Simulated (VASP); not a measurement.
## BaMn2P2: input slips in a magnetic run and what they do

Some runs on the magnet BaMn2P2 get a fault in the input on purpose. Which of them show, and how? The starting structure is a measured crystal structure from the Crystallography Open Database. The reference starts from antiferromagnetic moments, in one pattern that fits into this cell.

Calculated with VASP 6.6.1; Kohn-Sham DFT with plane waves and PAW; PBEsol.

## (1) Set-up

It takes space group I4/mmm (No. 139, tetragonal). The conventional cell has a = 4.037 Å, b = 4.037 Å, c = 13.061 Å, α = 90.00°, β = 90.00°, γ = 90.00°. Nearest to Ba lie 8 P at 3.41 Å. Nearest to Mn lie 4 P at 2.46 Å. Nearest to P lie 4 Mn at 2.46 Å and 4 Ba at 3.41 Å. Farther neighbours are not listed.

Structure file:

```xyz
5
Lattice="-4.0370 0.0000 0.0000 0.0000 4.0370 0.0000 2.0185 -2.0185 -6.5305" Properties=species:S:1:pos:R:3 pbc="T T T"
Ba    0.0000    0.0000    0.0000
Mn    0.0000    2.0185   -3.2652
Mn   -2.0185    0.0000   -3.2652
P     0.0000    0.0000   -4.6628
P    -2.0185    2.0185   -1.8677
```

## (2) Reference run

The input, INCAR:

```
SYSTEM = BaMn2P2
PREC = Accurate
ENCUT = 400
EDIFF = 1E-07
NELM = 200
ISMEAR = 0
SIGMA = 0.03
LREAL = .FALSE.
ALGO = Normal
GGA = PS
NBANDS = 31
ISPIN = 2
MAGMOM = 0 4.8 -4.8 0 0
LASPH = .TRUE.
LMAXMIX = 4
LORBIT = 11
LWAVE = .FALSE.
LCHARG = .FALSE.
KPAR = 8
```

The input, POSCAR:

```
BaMn2P2
1.0
   -4.0370000000      0.0000000000      0.0000000000
    0.0000000000      4.0370000000      0.0000000000
    2.0185000000     -2.0185000000     -6.5305000000
Ba Mn P
1 2 2
Direct
    0.0000000000      0.0000000000      0.0000000000
    0.2500000000      0.7500000000      0.5000000000
    0.7500000000      0.2500000000      0.5000000000
    0.3570000000      0.3570000000      0.7140000000
    0.6430000000      0.6430000000      0.2860000000
```

The input, KPOINTS:

```
Automatic mesh
0
Gamma
6 6 6
0 0 0
```

The projector-augmented-wave data sets are Ba_sv, Mn_pv and P (PBE family, release 64).

Run with:

```console
$ mpirun -np 8 vasp_std
```

The log of the run:

```text
[banner, memory and clock lines left out]
running    8 mpi-ranks, on    1 nodes
 distrk:  each k-point on    1 cores,    8 groups
 distr:  one band on    1 cores,    1 groups

 POSCAR found type information on POSCAR BaMnP
 POSCAR found :  3 types and       5 ions
|                                                                             |
|           W    W    AA    RRRRR   N    N  II  N    N   GGGG   !!!           |
|           W    W   A  A   R    R  NN   N  II  NN   N  G    G  !!!           |
|           W    W  A    A  R    R  N N  N  II  N N  N  G       !!!           |
|           W WW W  AAAAAA  RRRRR   N  N N  II  N  N N  G  GGG   !            |
|           WW  WW  A    A  R   R   N   NN  II  N   NN  G    G                |
|           W    W  A    A  R    R  N    N  II  N    N   GGGG   !!!           |
|                                                                             |
|     For optimal performance we recommend to set                             |
|       NCORE = 2 up to number-of-cores-per-socket                            |
|     NCORE specifies how many cores store one orbital (NPAR=cpu/NCORE).      |
|     This setting can greatly improve the performance of VASP for DFT.       |
|     The default, NCORE=1 might be grossly inefficient on modern             |
|     multi-core architectures or massively parallel machines. Do your        |
|     Unfortunately you need to use the default for GW and RPA                |
|     calculations (for HF NCORE is supported but not extensively tested      |
|     yet).                                                                   |
|                                                                             |

|                                                                             |
|               ----> ADVICE to this user running VASP <----                  |
|                                                                             |
|     You enforced a specific xc type in the INCAR file but a different       |
|     [... a line on the potential file left out ...]
|     I HOPE YOU KNOW WHAT YOU ARE DOING!                                     |
|                                                                             |

 LDA part: xc-table for (Slater+PW92), standard interpolation
 POSCAR, INCAR and KPOINTS ok, starting setup
 FFT: planning ... GRIDC
 FFT: planning ... GRID_SOFT
 FFT: planning ... GRID
 WAVECAR not read
 entering main loop
       N       E                     dE             d eps       ncg     rms          rms(c)
DAV:   1     0.389602770762E+03    0.38960E+03   -0.21185E+04  4080   0.125E+03
DAV:   2    -0.103294019084E+02   -0.39993E+03   -0.38293E+03  4056   0.366E+02
DAV:   3    -0.396251113371E+02   -0.29296E+02   -0.28339E+02  4915   0.102E+02
DAV:   4    -0.405497391880E+02   -0.92463E+00   -0.91843E+00  5003   0.164E+01
DAV:   5    -0.405762685431E+02   -0.26529E-01   -0.26516E-01  5060   0.262E+00    0.238E+01
DAV:   6    -0.445114904123E+02   -0.39352E+01   -0.89027E+01  5034   0.699E+01    0.361E+01
DAV:   7    -0.361252539485E+02    0.83862E+01   -0.53373E+01  4654   0.589E+01    0.109E+01
DAV:   8    -0.366059031550E+02   -0.48065E+00   -0.42304E+00  4477   0.108E+01    0.511E+00
DAV:   9    -0.365491345145E+02    0.56769E-01   -0.63114E-01  5038   0.580E+00    0.296E+00
DAV:  10    -0.365647246319E+02   -0.15590E-01   -0.34328E-01  5358   0.421E+00    0.156E+00
DAV:  11    -0.365637913164E+02    0.93332E-03   -0.34790E-02  4161   0.133E+00    0.869E-01
DAV:  12    -0.365638245395E+02   -0.33223E-04   -0.14133E-02  5213   0.933E-01    0.220E-01
DAV:  13    -0.365638228010E+02    0.17385E-05   -0.30197E-03  4704   0.364E-01    0.756E-02
DAV:  14    -0.365638524543E+02   -0.29653E-04   -0.18260E-04  4524   0.880E-02    0.522E-02
DAV:  15    -0.365638602301E+02   -0.77758E-05   -0.26470E-05  4364   0.401E-02    0.203E-02
DAV:  16    -0.365638616288E+02   -0.13987E-05   -0.15930E-05  5285   0.269E-02    0.509E-03
DAV:  17    -0.365638614433E+02    0.18550E-06   -0.14301E-06  4083   0.765E-03    0.345E-03
DAV:  18    -0.365638614061E+02    0.37225E-07   -0.27516E-07  3821   0.336E-03
   1 F= -.36563861E+02 E0= -.36563813E+02  d E =-.968939E-04  mag=     0.0000
```

The job ended after 18 s (8 MPI ranks of Intel Xeon Platinum 8559C (Emerald Rapids), shared host; peak memory 2.4 GiB; 2.3 min of CPU time).

Lines that name or quote the potential files are left out of all logs, and their timing lines are given in words.

OUTCAR, selected parts (step 2):

```text
ion  position               nearest neighbor table
   1  0.000  0.000  0.000-   5 3.41   5 3.41   5 3.41   4 3.41   5 3.41   4 3.41   4 3.41   4 3.41
                             3 3.84   2 3.84   3 3.84   2 3.84   3 3.84   3 3.84   2 3.84   2 3.84
   2  0.250  0.750  0.500-   4 2.46   4 2.46   5 2.46   5 2.46   3 2.85   3 2.85   3 2.85   3 2.85
                             1 3.84   1 3.84   1 3.84   1 3.84
   3  0.750  0.250  0.500-   4 2.46   4 2.46   5 2.46   5 2.46   2 2.85   2 2.85   2 2.85   2 2.85
                             1 3.84   1 3.84   1 3.84   1 3.84
   4  0.357  0.357  0.714-   2 2.46   3 2.46   2 2.46   3 2.46   1 3.41   1 3.41   1 3.41   1 3.41

  LATTYP: Found a body centered tetragonal cell.
 ALAT       =     4.0370000000
 C/A-ratio  =     3.2353232598

 Subroutine GETGRP returns: Found 16 space group operations
 (whereof 16 operations were pure point group operations)

The static configuration has the point symmetry D_4h.

 Found     30 irreducible k-points:

   k-points           NKPTS =     30   k-points in BZ     NKDIM =     30   number of bands    NBANDS=     31

   dimension x,y,z NGX =    28 NGY =   28 NGZ =   48
   dimension x,y,z NGXF=    56 NGYF=   56 NGZF=   96

   ENCUT  =  400.0 eV  29.40 Ry    5.42 a.u.   6.58  6.58 11.62*2*pi/ulx,y,z

   NELECT =      46.0000    total number of electrons

 k-points in reciprocal lattice and weights: Automatic mesh
   0.00000000  0.00000000  0.00000000       0.005
   0.16666667  0.00000000  0.00000000       0.037
   0.33333333  0.00000000  0.00000000       0.037
   0.50000000  0.00000000  0.00000000       0.019
   0.16666667  0.16666667  0.00000000       0.037
   0.33333333  0.16666667  0.00000000       0.074
   0.50000000  0.16666667  0.00000000       0.074
  -0.33333333  0.16666667 -0.00000000       0.074
  -0.16666667  0.16666667  0.00000000       0.019
[...]
0.16666667  0.16666667  0.33333333       0.019
   0.00000000  0.00000000  0.50000000       0.005

 average (electrostatic) potential at core
       1 -34.6342       2 -69.1159       3 -69.1159       4 -82.6668       5 -82.6668

 E-fermi :   5.4495

 spin component 1
 k-point     1 :       0.0000    0.0000    0.0000
  band No.  band energies     occupation
    ...
     19       3.0188      1.00000
     20       3.2385      1.00000
     21       5.2853      1.00000
     22       5.2853      1.00000
     23       5.4259      0.86760
     24       5.7660      0.00000
     25       5.8015      0.00000
     26       6.7848      0.00000
     27       7.4544      0.00000
     28       7.7777      0.00000
    ...

 k-point     2 :       0.1667    0.0000    0.0000
  band No.  band energies     occupation
    ...
     19       3.2689      1.00000
     20       3.3276      1.00000
     21       4.5810      1.00000
     22       5.1382      1.00000
     23       5.2369      1.00000
     24       5.9073      0.00000
     25       6.1515      0.00000
     26       6.7756      0.00000
     27       7.3449      0.00000
     28       7.6035      0.00000
    ...

 k-point     3 :       0.3333    0.0000    0.0000
  band No.  band energies     occupation
    ...
     19       3.2930      1.00000
     20       3.6896      1.00000
     21       3.9839      1.00000
     22       4.7706      1.00000
     23       4.8320      1.00000
     24       5.9921      0.00000
     25       6.2330      0.00000
     26       6.7798      0.00000
     27       7.2654      0.00000
     28       7.2986      0.00000
    ...

 k-point     4 :       0.5000    0.0000    0.0000
  band No.  band energies     occupation
    ...
     19       3.1533      1.00000
     20       3.7338      1.00000
     21       3.9913      1.00000
     22       4.4762      1.00000
     23       4.7362      1.00000
     24       5.8842      0.00000
     25       6.3240      0.00000
     26       6.6379      0.00000
     27       7.0773      0.00000
     28       7.4600      0.00000
    ...

 k-point     5 :       0.1667    0.1667    0.0000
  band No.  band energies     occupation
    ...
     19       3.0133      1.00000
     20       3.4014      1.00000
     21       4.4294      1.00000
     22       4.7692      1.00000
     23       5.0882      1.00000
     24       5.8944      0.00000
     25       6.3486      0.00000
     26       6.7960      0.00000
     27       7.0686      0.00000
     28       7.4565      0.00000
    ...

 k-point     6 :       0.3333    0.1667    0.0000
  band No.  band energies     occupation
    ...
     19       3.2262      1.00000
     20       3.5078      1.00000
     21       3.9104      1.00000
     22       4.4322      1.00000
     23       4.7468      1.00000
     24       5.9802      0.00000
     25       6.2728      0.00000
     26       6.6351      0.00000
     27       7.0209      0.00000
     28       7.2586      0.00000
    ...

  Total       -4.9065854     -4.9065854     -4.5451408      0.0000000      0.0000000     -0.0000000
  in kB      -73.8628416    -73.8628416    -68.4217211      0.0000000      0.0000000     -0.0000000
  external PRESSURE =     -72.0491348 kB  Pullay stress =       0.0000000 kB

  energy-cutoff  :      400.00
  volume of cell :      106.43
      direct lattice vectors                 reciprocal lattice vectors
    -4.037000000  0.000000000  0.000000000    -0.247708695  0.000000000 -0.076563816
     0.000000000  4.037000000  0.000000000     0.000000000  0.247708695 -0.076563816
     2.018500000 -2.018500000 -6.530500000     0.000000000  0.000000000 -0.153127632

 POSITION                                       TOTAL-FORCE (eV/Angst)
 -----------------------------------------------------------------------------------
      0.00000      0.00000      0.00000         0.000000     -0.000000     -0.000000
      0.00000      2.01850     -3.26525        -0.000000      0.000000     -0.000000
     -2.01850      0.00000     -3.26525        -0.000000      0.000000     -0.000000
      0.00000      0.00000     -4.66278         0.000000     -0.000000      0.986750
     -2.01850      2.01850     -1.86772         0.000000     -0.000000     -0.986750
 -----------------------------------------------------------------------------------
    total drift:                               -0.000000      0.000000     -0.000000

  FREE ENERGIE OF THE ION-ELECTRON SYSTEM (eV)
  ---------------------------------------------------
  free  energy   TOTEN  =       -36.5638614061 eV

  energy  without entropy=      -36.5637645122  energy(sigma->0) =      -36.56381296

 total charge
# of ion       s       p       d       tot
------------------------------------------
    1        2.004   5.582   0.310   7.896
    2        0.289   6.266   5.011  11.565
    3        0.289   6.266   5.011  11.565
    4        1.022   1.469   0.000   2.492
    5        1.022   1.469   0.000   2.492
--------------------------------------------------
tot          4.626  21.052  10.331  36.009

 magnetization (x)
# of ion       s       p       d       tot
------------------------------------------
    1        0.000   0.000   0.000   0.000
    2        0.038   0.051   3.278   3.367
    3       -0.038  -0.051  -3.278  -3.367
    4        0.000   0.000   0.000   0.000
    5        0.000   0.000   0.000   0.000
--------------------------------------------------
tot          0.000   0.000   0.000   0.000

[... 1 further part left out ...]
```

The PAW data sets were made with PBE, which is usual practice but a small mismatch for other functionals. At this level the cell is under a tension of 7.2 GPa, so at these settings it is away from equilibrium.

Reference: the moments inside the Mn spheres have a mean size of 3.37 μB, and the cell carries 0.00 μB, with a gap of 0.06 eV on the mesh.

## (3) Run with a k mesh far too coarse

A slip made on purpose: a k mesh far too coarse. Against step 2 the input has a 1×1×1 mesh (also changed: NELM, NCORE and KPAR).

INCAR, as its differences from that of step 2:

```diff
@@ -4,3 +4,3 @@
 EDIFF = 1E-07
-NELM = 200
+NELM = 60
 ISMEAR = 0
@@ -18,2 +18,2 @@
 LCHARG = .FALSE.
-KPAR = 8
+NCORE = 8
```

POSCAR is that of step 2.

The input, KPOINTS:

```
Automatic mesh
0
Gamma
1 1 1
0 0 0
```

Run with:

```console
$ mpirun -np 8 vasp_std
```

The log of the run:

```text
[banner, memory and clock lines left out]
running    8 mpi-ranks, on    1 nodes
[...]
[... a notice as in an earlier step ...]

 [... a notice as in an earlier step ...]

 LDA part: xc-table for (Slater+PW92), standard interpolation
 POSCAR, INCAR and KPOINTS ok, starting setup
[...]
entering main loop
       N       E                     dE             d eps       ncg     rms          rms(c)
DAV:   1     0.404446168231E+03    0.40445E+03   -0.20844E+04   124   0.125E+03
DAV:   2    -0.492130021271E+01   -0.40937E+03   -0.39747E+03   132   0.371E+02
DAV:   3    -0.331918276075E+02   -0.28271E+02   -0.27534E+02   161   0.101E+02
DAV:   4    -0.340884381531E+02   -0.89661E+00   -0.86685E+00   160   0.170E+01
[...]
DAV:  19    -0.301851540849E+02   -0.49618E-06   -0.13780E-06   152   0.665E-03    0.978E-03
DAV:  20    -0.301851541453E+02   -0.60396E-07   -0.42411E-06   154   0.563E-03    0.410E-03
DAV:  21    -0.301851540838E+02    0.61432E-07   -0.41319E-07   108   0.269E-03
   1 F= -.30185154E+02 E0= -.30185154E+02  d E =-.347207E-11  mag=    -0.0000
```

Elapsed: 5.2 s, on 8 MPI ranks; peak memory 0.9 GiB.

Parts of OUTCAR (step 3):

```text
  Total        4.0329596      4.0329596    -15.1267990      0.0000000      0.0000000      0.0000000
  in kB       60.7114380     60.7114380   -227.7160734      0.0000000      0.0000000      0.0000000
  external PRESSURE =     -35.4310658 kB  Pullay stress =       0.0000000 kB

 POSITION                                       TOTAL-FORCE (eV/Angst)
 -----------------------------------------------------------------------------------
      0.00000      0.00000      0.00000        -0.000000      0.000000      0.000000
      0.00000      2.01850     -3.26525        -0.000000      0.000000      0.000000
     -2.01850      0.00000     -3.26525         0.000000     -0.000000      0.000000
      0.00000      0.00000     -4.66278        -0.000000      0.000000      2.860188
     -2.01850      2.01850     -1.86772         0.000000     -0.000000     -2.860188
 -----------------------------------------------------------------------------------
    total drift:                               -0.000000      0.000000     -0.000000

  FREE ENERGIE OF THE ION-ELECTRON SYSTEM (eV)
  ---------------------------------------------------
  free  energy   TOTEN  =       -30.1851540838 eV

  energy  without entropy=      -30.1851540838  energy(sigma->0) =      -30.18515408

 magnetization (x)
# of ion       s       p       d       tot
------------------------------------------
    1        0.000   0.000   0.000   0.000
    2        0.030   0.021   2.714   2.764
    3       -0.030  -0.021  -2.714  -2.764
    4        0.000   0.000   0.000   0.000
    5        0.000   0.000   0.000   0.000
--------------------------------------------------
tot          0.000   0.000   0.000   0.000

[... 1 part as in an earlier step ...]

[... 2 further parts left out ...]
[key lines of the parts left out:]
E-fermi :   5.9073
```

A k mesh far too coarse: the moments inside the Mn spheres have a mean size of 2.76 μB, and the cell carries 0.00 μB.

## (4) Run with a list of starting moments that is one short

A slip made on purpose: a list of starting moments that is one short. Against step 2 the input has MAGMOM = 1 1 1 1 (also changed: NELM).

INCAR, as its differences from that of step 3:

```diff
@@ -12,3 +12,3 @@
 ISPIN = 2
-MAGMOM = 0 4.8 -4.8 0 0
+MAGMOM = 1 1 1 1
 LASPH = .TRUE.
@@ -18,2 +18,2 @@
 LCHARG = .FALSE.
-NCORE = 8
+KPAR = 8
```

POSCAR is that of step 3.

The input, KPOINTS:

```
Automatic mesh
0
Gamma
6 6 6
0 0 0
```

Run with:

```console
$ mpirun -np 8 vasp_std
```

The log of the run:

```text
running    8 mpi-ranks, on    1 nodes
[...]
-----------------------------------------------------------------------------
|                                                                             |
|     EEEEEEE  RRRRRR   RRRRRR   OOOOOOO  RRRRRR      ###     ###     ###     |
|     E        R     R  R     R  O     O  R     R     ###     ###     ###     |
|     E        R     R  R     R  O     O  R     R     ###     ###     ###     |
|     EEEEE    RRRRRR   RRRRRR   O     O  RRRRRR       #       #       #      |
|     E        R   R    R   R    O     O  R   R                               |
|     E        R    R   R    R   O     O  R    R      ###     ###     ###     |
|     EEEEEEE  R     R  R     R  OOOOOOO  R     R     ###     ###     ###     |
|                                                                             |
|     ERROR: You have set 4 value(s) for MAGMOM; however for                  |
|     spin-polarized calculations (ISPIN=2), MAGMOM has to be a list of       |
|     NIONS values. NIONS=5 in your calculation.                              |
|                                                                             |
|       ---->  I REFUSE TO CONTINUE WITH THIS SICK JOB ... BYE!!! <----       |
|                                                                             |
 -----------------------------------------------------------------------------

1
1
1
1
1
1
1
1
```

Run time: 7 s. Hardware: 8 MPI ranks.

VASP stopped with this message: “ERROR: You have set 4 value(s) for MAGMOM; however for spin-polarized calculations (ISPIN=2), MAGMOM has to be a list of NIONS values. NIONS=5 in your calculation”.

(Continued in part 2 of 2.)

[Lines on the potential files, build, host, timing and source positions are cut from VASP's logs without a mark.]

[Logs are printed without paths, hosts, clocks, repeated set-up lines and the standing remarks that a program may print on its own settings, such as how far it seeks lower states.]

[Hosts, paths, dates, database ids (printed as entryN), source tags and the programs' standing remarks are cut or masked in the printed files.]
